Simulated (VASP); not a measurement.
## CaCl2 (sg58): computed properties

Computed with PBEsol GGA, VASP's PBE PAW potentials (set 64) (plane waves; VASP).

```json
{
  "space_group": "Pnnm (58)",
  "cell": "a = 6.218 Å, b = 6.439 Å, c = 4.127 Å, α = 90.00°, β = 90.00°, γ = 90.00°",
  "volume_per_atom": "27.54 Å³/atom",
  "band gap (over mesh and band path)": "5.34 eV",
  "smallest direct gap (over mesh and band path)": "5.34 eV",
  "band_edge_character": "direct, Γ to Γ",
  "density": "2.23 g/cm³"
}
```

```
CaCl2
1.0
    4.12725     0.00000     0.00000
    0.00000     6.21795     0.00000
    0.00000     0.00000     6.43907
Ca Cl
2 4
Cartesian
  4.12725   0.00000   0.00000
  2.06363   3.10897   3.21953
  4.12725   1.72586   2.11024
  2.06363   4.83484   1.10929
  2.06363   1.38311   5.32978
  0.00000   4.49209   4.32882
```

Measured: gap 6.90 eV (computed value off by -1.56 eV), as given by Andrés Aguado et al., Journal of the Physical Society of Japan (1999), arXiv:cond-mat/9901145.

The compound is CaCl2 in the sg58 structure. It was relaxed first. Symmetry was kept, so distortions that lower it aren't found.
